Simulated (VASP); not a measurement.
Write the native input for VASP 6.6.1 that does the following.

| Property | Result |
| --- | --- |
| Task | single point |
| Functional | PBE |
| Potentials or basis | VASP PAW PBE potentials, release 64 (Pt, Ga_d) |
| Cutoff | 520 eV |
| k mesh | 2 × 2 × 3 |
| Occupations | fermi-dirac, width 0.05 eV |
| Spin | no spin polarisation |
| Dipole correction | no |
| Further INCAR settings | LREAL = Auto; ALGO = Fast; EDIFF = 1e-07; NBANDS = 128 |

The structure of Ga12Pt7 (a cell with a defect) lies in POSCAR:

```
Ga12Pt7
1.0
    8.4585197100      0.0000009900      0.0000000000
   -4.2292580000      7.3252940200      0.0000000000
    0.0000000000      0.0000000000      5.1813430000
Pt Ga
7 12
Direct
    0.1722322309      0.3330261997      0.1627960164
    0.4090593133      0.2048759532      0.9158918836
    0.1722160429      0.8398784831      0.1627881034
    0.3121394324      0.6564110161      0.8295694765
    0.8317148097      0.1654318821      0.8399345498
    0.6817378766      0.8412298958      0.1778255174
    0.8317214602      0.6670154349      0.8399297248
    0.0210348292      0.0108708236     -0.0220265286
    0.1625661217      0.3269929961      0.6473165355
    0.3352528495      0.1679715060      0.4068406589
   -0.0298976389      0.4854083699      0.0246171697
    0.1625685978      0.8362761716      0.6473092015
    0.3316640467      0.6661775839      0.3522779712
    0.5063719451     -0.0137451822     -0.0003477863
    0.6796441249      0.3401814754      0.5931919581
    0.8360812306      0.1774735825      0.3526068434
    0.5063806933      0.5208199819     -0.0003454703
    0.6634749485      0.8321022100      0.6508162073
    0.8360694873      0.6593123988      0.3526031764
```

The input as run:

INCAR

```
  PREC = Accurate
  ENCUT = 520
  EDIFF = 1E-7
  ISMEAR = -1
  SIGMA = 0.05
  LREAL = Auto
  LASPH = True
  NELM = 60
  ALGO = Fast
  ISIF = 2
  LWAVE = False
  LCHARG = True
  GGA = PE
  LELF = True
  LVHAR = True
  NBANDS = 128
```

KPOINTS

```
Automatic mesh
0
Gamma
  2 2 3
```

Potentials or basis: VASP PAW PBE potentials, release 64 (Pt, Ga_d).

The run is started by

```console
$ cat potpaw_PBE.64/Pt/POTCAR potpaw_PBE.64/Ga_d/POTCAR > POTCAR
$ mpirun -np 1 vasp_std > vasp.out
```

It gave:

```
Pressure               : 5.6 GPa
Largest force          : 1.657 eV/Å
Band gap on the k mesh : none (metal or under the smearing width)
```

Caveat: the k mesh is coarse (spacing up to 0.43 Å⁻¹), so the values aren't converged.

Wall time 12 min on 1 thread of AMD EPYC 9R45 (Zen 5), on a shared host, peak memory 0.47 GiB.
